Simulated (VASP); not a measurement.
# AgI: band edges, masses and strain, part 2 of 6

Wanted: where the band edges of AgI lie, how heavy the carriers are and how strain moves the gap. The start is a computed cell from the Materials Project.

VASP 6.6.1, plane waves and PAW; the level of theory is named at each step.

So far, least gap on mesh and path (eV): step 3 (bands on a dense mesh) 0.539.

## Step 4: Effective masses

Level of this step: LDA; plane waves and PAW (Ag, I) (VASP).

Masses follow from the curvature at each edge; two step lengths test the parabola and the numerical noise.

File INCAR:

```
SYSTEM = AgI
PREC = Accurate
ENCUT = 400
EDIFF = 1E-08
NELM = 100
ISMEAR = 0
SIGMA = 0.02
LREAL = .FALSE.
ALGO = Normal
GGA = CA
NBANDS = 15
LASPH = .TRUE.
LORBIT = 11
LWAVE = .FALSE.
LCHARG = .FALSE.
KPAR = 4
```

File POSCAR:

```
AgI
1.0
    0.0000000000      3.0845000000      3.0845000000
    3.0845000000      0.0000000000      3.0845000000
    3.0845000000      3.0845000000      0.0000000000
Ag I
1 1
Direct
    0.0000000000      0.0000000000      0.0000000000
    0.5000000000      0.5000000000      0.5000000000
```

File KPOINTS:

```
Automatic mesh
0
Gamma
8 8 8
0 0 0
```

File KPOINTS_OPT:

```
points round the band edges
26
Reciprocal
  0.5000000000   0.5000000000   0.5000000000 1
  0.5000000000   0.5000000000   0.0000000000 1
  0.5000000000   0.4960726926   0.4960726926 1
  0.5000000000   0.5039273074   0.5039273074 1
  0.4960726926   0.5000000000   0.4960726926 1
  0.5039273074   0.5000000000   0.5039273074 1
  0.4960726926   0.4960726926   0.5000000000 1
  0.5039273074   0.5039273074   0.5000000000 1
  0.5000000000   0.4852725973   0.4852725973 1
  0.5000000000   0.5147274027   0.5147274027 1
  0.4852725973   0.5000000000   0.4852725973 1
  0.5147274027   0.5000000000   0.5147274027 1
  0.4852725973   0.4852725973   0.5000000000 1
  0.5147274027   0.5147274027   0.5000000000 1
  0.5000000000   0.4960726926  -0.0039273074 1
  0.5000000000   0.5039273074   0.0039273074 1
  0.4960726926   0.5000000000  -0.0039273074 1
  0.5039273074   0.5000000000   0.0039273074 1
  0.4960726926   0.4960726926   0.0000000000 1
  0.5039273074   0.5039273074   0.0000000000 1
  0.5000000000   0.4852725973  -0.0147274027 1
  0.5000000000   0.5147274027   0.0147274027 1
  0.4852725973   0.5000000000  -0.0147274027 1
  0.5147274027   0.5000000000   0.0147274027 1
  0.4852725973   0.4852725973   0.0000000000 1
  0.5147274027   0.5147274027   0.0000000000 1
```

The projector-augmented-wave data sets are Ag and I (LDA family, release 64).

Launch:

```console
$ mpirun -np 4 vasp_std
```

The program printed:

```text
[... set-up lines as in an earlier step ...]
 entering main loop
       N       E                     dE             d eps       ncg     rms          rms(c)
[... 10 cycles as in an earlier step ...]
DAV:  11    -0.591260391405E+01   -0.12981E-05   -0.32258E-06  1122   0.105E-02    0.654E-03
DAV:  12    -0.591260375588E+01    0.15817E-06   -0.37802E-07   989   0.445E-03    0.266E-03
DAV:  13    -0.591260376079E+01   -0.49006E-08   -0.40092E-08  1108   0.134E-03
   1 F= -.59126038E+01 E0= -.59126038E+01  d E =-.114226E-32
 Start KPOINTS_OPT (optional k-point list driver)
k-point batch [1-26\26]
       N       E                     dE             ncg
DAV:   1     0.237453072206E+04   -0.10101E+05      812
DAV:   2     0.320056531682E+03   -0.20545E+04      913
DAV:   3     0.256923528141E+03   -0.63133E+02      969
DAV:   4     0.256096761265E+03   -0.82677E+00     1142
DAV:   5     0.256088504547E+03   -0.82567E-02     1032
DAV:   6     0.256088202892E+03   -0.30165E-03     1141
DAV:   7     0.256088191700E+03   -0.11192E-04     1039
DAV:   8     0.256088191230E+03   -0.47039E-06      941
DAV:   9     0.256088191209E+03   -0.20782E-07      935
DAV:  10     0.256088191207E+03   -0.14537E-08      873
```

The job ended after 4 s (4 MPI ranks of Intel Xeon 6975P-C (Granite Rapids), shared host; peak memory 0.58 GiB; 14 s of CPU time).

From OUTCAR (step 4):

```text
The static configuration has the point symmetry O_h .

 Found     29 irreducible k-points:

   NELECT =      18.0000    total number of electrons

 E-fermi :   4.4831

 k-point     1 :       0.0000    0.0000    0.0000
  band No.  band energies     occupation
    ...
      5       1.2003      2.00000
      6       1.2003      2.00000
      7       3.0456      2.00000
      8       3.0456      2.00000
      9       3.0456      2.00000
     10       5.0698      0.00000
     11      12.4442      0.00000
     12      12.4442      0.00000
     13      12.4442      0.00000
     14      13.4724      0.00000
    ...

 k-point     2 :       0.1250    0.0000    0.0000
  band No.  band energies     occupation
    ...
      5       1.2253      2.00000
      6       1.2253      2.00000
      7       2.3240      2.00000
      8       3.2724      2.00000
      9       3.2724      2.00000
     10       5.9630      0.00000
     11      11.3094      0.00000
     12      12.0257      0.00000
     13      12.0257      0.00000
     14      13.1108      0.00000
    ...

  Total       -1.9516861     -1.9516861     -1.9516861     -0.0000000     -0.0000000      0.0000000
  in kB      -53.2765675    -53.2765675    -53.2765675     -0.0000000     -0.0000000      0.0000000
  external PRESSURE =     -53.2765675 kB  Pullay stress =       0.0000000 kB

 POSITION                                       TOTAL-FORCE (eV/Angst)
 -----------------------------------------------------------------------------------
      0.00000      0.00000      0.00000         0.000000      0.000000      0.000000
      3.08450      3.08450      3.08450         0.000000     -0.000000      0.000000
 -----------------------------------------------------------------------------------
    total drift:                                0.000000      0.000000      0.000000

  FREE ENERGIE OF THE ION-ELECTRON SYSTEM (eV)
  ---------------------------------------------------
  free  energy   TOTEN  =        -5.9126037608 eV

  energy  without entropy=       -5.9126037608  energy(sigma->0) =       -5.91260376

[... 9 parts as in an earlier step ...]

[... 5 further parts left out ...]
```

This step gave:

```yaml
scf_cycles: 13
bands: 15
irreducible_k_points: 29
fermi_energy: 4.483 eV
pressure: -5.328 GPa
```

Central differences; holes have negative curvature. Effective masses along the Cartesian axes:

```tsv
edge	band from the gap	direction	step (Å⁻¹)	mass (electron masses)
VBM	-1	x	0.008	-3.222
VBM	-2	x	0.008	-0.2231
VBM	-1	y	0.008	-3.222
VBM	-2	y	0.008	-0.2231
VBM	-1	z	0.008	-3.222
VBM	-2	z	0.008	-0.2231
VBM	-1	x	0.03	-3.233
VBM	-2	x	0.03	-0.2241
VBM	-1	y	0.03	-3.233
VBM	-2	y	0.03	-0.2241
VBM	-1	z	0.03	-3.233
VBM	-2	z	0.03	-0.2241
CBM	1	x	0.008	0.2202
CBM	1	y	0.008	0.2202
CBM	1	z	0.008	0.4224
CBM	1	x	0.03	0.2206
CBM	1	y	0.03	0.2206
CBM	1	z	0.03	0.422
```

The run ends at a pressure of -5.33 GPa.

## Step 5: Bands with spin-orbit coupling

This step: LDA, spin-orbit coupling; plane waves and PAW (Ag, I) (VASP 6.6.1).

Spin-orbit coupling can split and shift the band edges, more so for heavy elements, so the bands are solved again with spinors.

File INCAR:

```
SYSTEM = AgI
PREC = Accurate
ENCUT = 400
EDIFF = 1E-06
NELM = 100
ISMEAR = 0
SIGMA = 0.02
LREAL = .FALSE.
ALGO = Normal
GGA = CA
LNONCOLLINEAR = .TRUE.
MAGMOM = 0 0 0 0 0 0
NBANDS = 30
GGA_COMPAT = .FALSE.
LASPH = .TRUE.
LSORBIT = .TRUE.
LMAXMIX = 4
LORBIT = 11
LWAVE = .FALSE.
LCHARG = .FALSE.
KPAR = 4
ISIF = 2
```

POSCAR is that of step 4.

KPOINTS is that of step 4.

File KPOINTS_OPT:

```
Line mode
16
Line-mode
Reciprocal
  0.00000000   0.00000000   0.00000000 GAMMA
  0.50000000   0.00000000   0.50000000 X

  0.50000000   0.00000000   0.50000000 X
  0.50000000   0.25000000   0.75000000 W

  0.50000000   0.25000000   0.75000000 W
  0.37500000   0.37500000   0.75000000 K

  0.37500000   0.37500000   0.75000000 K
  0.00000000   0.00000000   0.00000000 GAMMA

  0.00000000   0.00000000   0.00000000 GAMMA
  0.50000000   0.50000000   0.50000000 L

  0.50000000   0.50000000   0.50000000 L
  0.62500000   0.25000000   0.62500000 U

  0.62500000   0.25000000   0.62500000 U
  0.50000000   0.25000000   0.75000000 W

  0.50000000   0.25000000   0.75000000 W
  0.50000000   0.50000000   0.50000000 L

  0.50000000   0.50000000   0.50000000 L
  0.37500000   0.37500000   0.75000000 K

  0.62500000   0.25000000   0.62500000 U
  0.50000000   0.00000000   0.50000000 X
```

Launch:

```console
$ mpirun -np 4 vasp_ncl
```

The program printed:

```text
[... set-up lines as in an earlier step ...]
 entering main loop
       N       E                     dE             d eps       ncg     rms          rms(c)
DAV:   1     0.859155630371E+02    0.85916E+02   -0.67014E+03  1764   0.841E+02
DAV:   2    -0.213592347544E+01   -0.88051E+02   -0.83613E+02  1976   0.200E+02
DAV:   3    -0.611421535975E+01   -0.39783E+01   -0.39499E+01  2052   0.416E+01
DAV:   4    -0.617703684136E+01   -0.62821E-01   -0.62812E-01  2192   0.533E+00
DAV:   5    -0.617770123852E+01   -0.66440E-03   -0.66439E-03  2054   0.530E-01    0.624E+00
DAV:   6    -0.608109859114E+01    0.96603E-01   -0.25853E-01  1926   0.745E+00    0.426E+00
DAV:   7    -0.607931131729E+01    0.17873E-02   -0.42287E-02  1988   0.126E+00    0.238E+00
DAV:   8    -0.607774902673E+01    0.15623E-02   -0.21006E-03  1976   0.431E-01    0.869E-01
DAV:   9    -0.607752708905E+01    0.22194E-03   -0.22507E-04  2026   0.106E-01    0.983E-02
DAV:  10    -0.607751402326E+01    0.13066E-04   -0.61081E-05  2048   0.946E-02    0.305E-02
DAV:  11    -0.607751507145E+01   -0.10482E-05   -0.34466E-06  1926   0.168E-02    0.162E-02
DAV:  12    -0.607751598031E+01   -0.90886E-06   -0.18514E-06  1954   0.128E-02
   1 F= -.60775160E+01 E0= -.60775160E+01  d E =-.292477E-12  mag=     0.0000     0.0000     0.0000
 Start KPOINTS_OPT (optional k-point list driver)
k-point batch [1-29\160]
       N       E                     dE             ncg
DAV:   1     0.289341609874E+04   -0.75086E+04     1788
DAV:   2     0.340608701249E+03   -0.25528E+04     1950
DAV:   3     0.231990041630E+03   -0.10862E+03     2152
DAV:   4     0.230228185307E+03   -0.17619E+01     2256
DAV:   5     0.230213150915E+03   -0.15034E-01     2134
DAV:   6     0.230212693966E+03   -0.45695E-03     2298
DAV:   7     0.230212678143E+03   -0.15823E-04     1918
DAV:   8     0.230212677456E+03   -0.68698E-06     1550
[...]
k-point batch [146-160\160]
       N       E                     dE             ncg
DAV:   1     0.793155750654E+04   -0.62477E+04      900
DAV:   2     0.665363970634E+04   -0.12779E+04     1008
DAV:   3     0.660319591604E+04   -0.50444E+02     1100
DAV:   4     0.660237502747E+04   -0.82089E+00     1116
DAV:   5     0.660237031415E+04   -0.47133E-02     1128
DAV:   6     0.660237020670E+04   -0.10744E-03     1152
DAV:   7     0.660237020444E+04   -0.22642E-05      986
DAV:   8     0.660237020437E+04   -0.69295E-07      718
```

Run time: 34 s. Hardware: 4 MPI ranks; peak memory 1.1 GiB.

From OUTCAR (step 5):

```text
   k-points           NKPTS =     29   k-points in BZ     NKDIM =     29   number of bands    NBANDS=     30

   NELECT =      18.0000    total number of electrons

 E-fermi :   4.6581

 k-point     1 :       0.0000    0.0000    0.0000
  band No.  band energies     occupation
    ...
     14       2.2816      1.00000
     15       3.4038      1.00000
     16       3.4038      1.00000
     17       3.4038      1.00000
     18       3.4038      1.00000
     19       5.0719      0.00000
     20       5.0719      0.00000
     21      12.4047      0.00000
     22      12.4047      0.00000
     23      12.4047      0.00000
    ...

  Total       -1.9240619     -1.9240619     -1.9240619      0.0000000      0.0000000      0.0000000
  in kB      -52.5224901    -52.5224901    -52.5224901      0.0000000      0.0000000      0.0000000
  external PRESSURE =     -52.5224901 kB  Pullay stress =       0.0000000 kB

 POSITION                                       TOTAL-FORCE (eV/Angst)
 -----------------------------------------------------------------------------------
      0.00000      0.00000      0.00000         0.000000      0.000000      0.000000
      3.08450      3.08450      3.08450         0.000000      0.000000     -0.000000
 -----------------------------------------------------------------------------------
    total drift:                               -0.000000      0.000000      0.000000

  FREE ENERGIE OF THE ION-ELECTRON SYSTEM (eV)
  ---------------------------------------------------
  free  energy   TOTEN  =        -6.0775159803 eV

  energy  without entropy=       -6.0775159803  energy(sigma->0) =       -6.07751598

 Spin-Orbit-Coupling matrix elements
 Ion:    1  E_soc:     -0.0429047
 Ion:    2  E_soc:     -0.2895132

 magnetization (x)
# of ion       s       p       d       tot
------------------------------------------
    1        0.000   0.000   0.000   0.000
    2        0.000   0.000   0.000   0.000
--------------------------------------------------
tot          0.000   0.000   0.000   0.000

 magnetization (y)
# of ion       s       p       d       tot
------------------------------------------
    1        0.000   0.000  -0.000  -0.000
    2        0.000   0.000   0.000   0.000
--------------------------------------------------
tot          0.000   0.000  -0.000   0.000

 magnetization (z)
# of ion       s       p       d       tot
------------------------------------------
    1       -0.000  -0.000   0.000  -0.000
    2       -0.000  -0.000   0.000  -0.000
--------------------------------------------------
tot         -0.000  -0.000   0.000  -0.000

[... 7 parts as in an earlier step ...]

[... 9 further parts left out ...]
```

Numbers from this step:

| Item | Value |
| --- | --- |
| SCF cycles | 12 |
| bands | 30 |
| free energy (TOTEN) | -6.078 eV |
| Fermi energy | 4.658 eV |
| pressure | -5.252 GPa |
| least gap on mesh and path | 0.2885 eV |
| least direct gap on mesh and path | 1.668 eV |
| conduction bottom at k | 0.5, 0, 0.5 |

The spin moment in the PAW sphere vanishes on all atoms.

On-site spin-orbit energy by atom:

```tsv
atom	on-site spin-orbit energy (eV)
Ag1	-0.043
I2	-0.290
```

The electronic bands at the labelled points (eV, zero at the valence-band top; v1 is the highest filled band, c1 the lowest empty one):

```tsv
point	v4	v3	v2	v1	c1	c2	c3	c4
Γ	-1.17	-1.17	-1.17	-1.17	0.50	0.50	7.83	7.83
0.53 of the way	-2.02	-2.02	-1.61	-1.61	2.23	2.23	5.76	5.76
X	-2.76	-2.76	-2.29	-2.29	0.29	0.29	5.31	5.31
0.47 of the way	-2.58	-2.58	-2.21	-2.21	1.16	1.16	5.60	5.60
W	-2.55	-2.55	-2.15	-2.15	2.68	2.68	5.54	5.54
0.47 of the way	-2.56	-2.56	-1.87	-1.87	2.24	2.24	5.70	5.70
K	-2.55	-2.55	-1.48	-1.48	1.71	1.71	5.68	5.68
0.47 of the way	-1.95	-1.95	-0.30	-0.30	3.69	3.69	4.52	4.52
Γ	-1.17	-1.17	-1.17	-1.17	0.50	0.50	7.83	7.83
0.53 of the way	-1.02	-1.02	-0.50	-0.50	2.72	2.72	5.55	5.55
L	-0.50	-0.50	0.00	0.00	2.99	2.99	4.93	4.93
0.53 of the way	-1.54	-1.54	-0.73	-0.73	2.91	2.91	4.62	4.62
U	-2.55	-2.55	-1.48	-1.48	1.71	1.71	5.68	5.68
0.47 of the way	-2.56	-2.56	-1.80	-1.80	2.14	2.14	5.71	5.71
W	-2.55	-2.55	-2.15	-2.15	2.68	2.68	5.54	5.54
0.47 of the way	-1.71	-1.71	-1.04	-1.04	3.10	3.10	4.42	4.42
L	-0.50	-0.50	0.00	0.00	2.99	2.99	4.93	4.93
0.53 of the way	-1.54	-1.54	-0.73	-0.73	2.91	2.91	4.62	4.62
K	-2.55	-2.55	-1.48	-1.48	1.71	1.71	5.68	5.68
jump to U	-2.55	-2.55	-1.48	-1.48	1.71	1.71	5.68	5.68
0.47 of the way	-2.58	-2.58	-2.07	-2.07	0.83	0.83	5.48	5.48
X	-2.76	-2.76	-2.29	-2.29	0.29	0.29	5.31	5.31
```

Of the projections kept (Ag, I), the largest for each band there; the rest of the weight can lie on other orbitals:

```tsv
point	v4	v3	v2	v1	c1	c2	c3	c4
Γ	I 0.96	I 0.96	I 0.96	I 0.96	Ag 0.64	Ag 0.64	I 0.63	I 0.63
X	Ag 0.98	Ag 0.98	I 0.91	I 0.91	Ag 0.87	Ag 0.87	Ag 0.57	Ag 0.57
W	Ag 0.76	Ag 0.76	Ag 0.77	Ag 0.77	Ag 0.57	Ag 0.57	Ag 0.70	Ag 0.70
K	Ag 0.87	Ag 0.87	I 0.52	I 0.52	Ag 0.71	Ag 0.71	I 0.63	I 0.63
Γ	I 0.96	I 0.96	I 0.96	I 0.96	Ag 0.64	Ag 0.64	I 0.63	I 0.63
L	I 0.52	I 0.52	I 0.61	I 0.61	Ag 0.51	Ag 0.51	Ag 0.68	Ag 0.68
```

## Step 6: Effective masses with spin-orbit coupling

The masses are taken again with the coupling, at the edges of the step before.

Changes to INCAR since step 5:

```diff
@@ -3,3 +3,3 @@
 ENCUT = 400
-EDIFF = 1E-06
+EDIFF = 1E-08
 NELM = 100
@@ -21,2 +21 @@
 KPAR = 4
-ISIF = 2
```

POSCAR is that of step 5.

KPOINTS is that of step 5.

File KPOINTS_OPT:

```
points round the band edges
26
Reciprocal
  0.5000000000   0.5000000000   0.5000000000 1
  0.5000000000   0.0000000000   0.5000000000 1
  0.5000000000   0.4960726926   0.4960726926 1
  0.5000000000   0.5039273074   0.5039273074 1
  0.4960726926   0.5000000000   0.4960726926 1
  0.5039273074   0.5000000000   0.5039273074 1
  0.4960726926   0.4960726926   0.5000000000 1
  0.5039273074   0.5039273074   0.5000000000 1
  0.5000000000   0.4852725973   0.4852725973 1
  0.5000000000   0.5147274027   0.5147274027 1
  0.4852725973   0.5000000000   0.4852725973 1
  0.5147274027   0.5000000000   0.5147274027 1
  0.4852725973   0.4852725973   0.5000000000 1
  0.5147274027   0.5147274027   0.5000000000 1
  0.5000000000  -0.0039273074   0.4960726926 1
  0.5000000000   0.0039273074   0.5039273074 1
  0.4960726926   0.0000000000   0.4960726926 1
  0.5039273074   0.0000000000   0.5039273074 1
  0.4960726926  -0.0039273074   0.5000000000 1
  0.5039273074   0.0039273074   0.5000000000 1
  0.5000000000  -0.0147274027   0.4852725973 1
  0.5000000000   0.0147274027   0.5147274027 1
  0.4852725973   0.0000000000   0.4852725973 1
  0.5147274027   0.0000000000   0.5147274027 1
  0.4852725973  -0.0147274027   0.5000000000 1
  0.5147274027   0.0147274027   0.5000000000 1
```

Launch:

```console
$ mpirun -np 4 vasp_ncl
```

The program printed:

```text
[... set-up lines as in an earlier step ...]
 entering main loop
       N       E                     dE             d eps       ncg     rms          rms(c)
[... 10 cycles as in an earlier step ...]
DAV:  11    -0.607751507150E+01   -0.10482E-05   -0.34472E-06  1950   0.168E-02    0.162E-02
DAV:  12    -0.607751598054E+01   -0.90904E-06   -0.18539E-06  1976   0.128E-02    0.667E-03
DAV:  13    -0.607751577122E+01    0.20932E-06   -0.35714E-07  1896   0.534E-03    0.333E-03
DAV:  14    -0.607751577086E+01    0.35857E-09   -0.41000E-08  2004   0.122E-03
   1 F= -.60775158E+01 E0= -.60775158E+01  d E =-.338579E-12  mag=     0.0000     0.0000     0.0000
 Start KPOINTS_OPT (optional k-point list driver)
k-point batch [1-26\26]
       N       E                     dE             ncg
DAV:   1     0.261291639630E+04   -0.95723E+04     1568
DAV:   2     0.329126638733E+03   -0.22838E+04     1762
DAV:   3     0.229221191052E+03   -0.99905E+02     1902
DAV:   4     0.227730791366E+03   -0.14904E+01     1926
DAV:   5     0.227715865316E+03   -0.14926E-01     1936
DAV:   6     0.227715365029E+03   -0.50029E-03     2002
DAV:   7     0.227715344893E+03   -0.20137E-04     1924
DAV:   8     0.227715343957E+03   -0.93568E-06     1752
DAV:   9     0.227715343912E+03   -0.44859E-07     1512
DAV:  10     0.227715343909E+03   -0.26684E-08     1262
```

The job ended after 15 s (4 MPI ranks; peak memory 1 GiB; 58 s of CPU time).

OUTCAR, selected parts (step 6):

```text
   NELECT =      18.0000    total number of electrons

 E-fermi :   4.6581

 k-point     1 :       0.0000    0.0000    0.0000
  band No.  band energies     occupation
    ...
     14       2.2821      1.00000
     15       3.4043      1.00000
     16       3.4043      1.00000
     17       3.4043      1.00000
     18       3.4043      1.00000
     19       5.0719      0.00000
     20       5.0719      0.00000
     21      12.4048      0.00000
     22      12.4048      0.00000
     23      12.4048      0.00000
    ...

  Total       -1.9268739     -1.9268739     -1.9268739      0.0000000      0.0000000     -0.0000000
  in kB      -52.5992495    -52.5992495    -52.5992495      0.0000000      0.0000000     -0.0000000
  external PRESSURE =     -52.5992495 kB  Pullay stress =       0.0000000 kB

 POSITION                                       TOTAL-FORCE (eV/Angst)
 -----------------------------------------------------------------------------------
      0.00000      0.00000      0.00000         0.000000      0.000000      0.000000
      3.08450      3.08450      3.08450        -0.000000     -0.000000     -0.000000
 -----------------------------------------------------------------------------------
    total drift:                               -0.000000      0.000000      0.000000

  FREE ENERGIE OF THE ION-ELECTRON SYSTEM (eV)
  ---------------------------------------------------
  free  energy   TOTEN  =        -6.0775157709 eV

  energy  without entropy=       -6.0775157709  energy(sigma->0) =       -6.07751577

 Spin-Orbit-Coupling matrix elements
 Ion:    1  E_soc:     -0.0429058
 Ion:    2  E_soc:     -0.2895092

 magnetization (x)
# of ion       s       p       d       tot
------------------------------------------
    1        0.000   0.000  -0.000   0.000
    2        0.000   0.000   0.000   0.000
--------------------------------------------------
tot          0.000   0.000  -0.000   0.000

 magnetization (y)
# of ion       s       p       d       tot
------------------------------------------
    1        0.000  -0.000   0.000   0.000
    2        0.000   0.000   0.000   0.000
--------------------------------------------------
tot          0.000  -0.000   0.000   0.000

 magnetization (z)
# of ion       s       p       d       tot
------------------------------------------
    1        0.000   0.000   0.000   0.000
    2        0.000   0.000   0.000   0.000
--------------------------------------------------
tot          0.000   0.000   0.000   0.000

[... 9 parts as in an earlier step ...]

[... 8 further parts left out ...]
```

Numbers from this step:

| Quantity | Value |
| --- | --- |
| SCF cycles | 14 |
| pressure | -5.260 GPa |

The spin moment in the PAW sphere vanishes on all atoms.

On-site spin-orbit energy by atom:

```tsv
atom	on-site spin-orbit energy (eV)
Ag1	-0.043
I2	-0.290
```

Central differences; holes have negative curvature. Effective masses along the Cartesian axes:

```tsv
edge	band from the gap	direction	step (Å⁻¹)	mass (electron masses)
VBM	-1	x	0.008	-0.3754
VBM	-2	x	0.008	-0.3754
VBM	-1	y	0.008	-0.3754
VBM	-2	y	0.008	-0.3754
VBM	-1	z	0.008	-0.3754
VBM	-2	z	0.008	-0.3754
VBM	-1	x	0.03	-0.3811
VBM	-2	x	0.03	-0.3811
VBM	-1	y	0.03	-0.3811
VBM	-2	y	0.03	-0.3811
VBM	-1	z	0.03	-0.3811
VBM	-2	z	0.03	-0.3811
CBM	1	x	0.008	0.2188
CBM	2	x	0.008	0.2188
CBM	1	y	0.008	0.4227
CBM	2	y	0.008	0.4227
CBM	1	z	0.008	0.2188
CBM	2	z	0.008	0.2188
CBM	1	x	0.03	0.2192
CBM	2	x	0.03	0.2192
CBM	1	y	0.03	0.4223
CBM	2	y	0.03	0.4223
CBM	1	z	0.03	0.2192
CBM	2	z	0.03	0.2192
```

(Continued in part 3 of 6.)

[Lines on the potential files, build, host, timing and source positions are cut from VASP's logs without a mark.]

[Logs are printed without paths, hosts, clocks, repeated set-up lines and the standing remarks that a program may print on its own settings, such as how far it seeks lower states.]

[Hosts, paths, dates, database ids (printed as entryN), source tags and the programs' standing remarks are cut or masked in the printed files.]

[In band tables of VASP the shares of atoms and orbitals are scaled to a sum of 1 inside the atoms' spheres.]
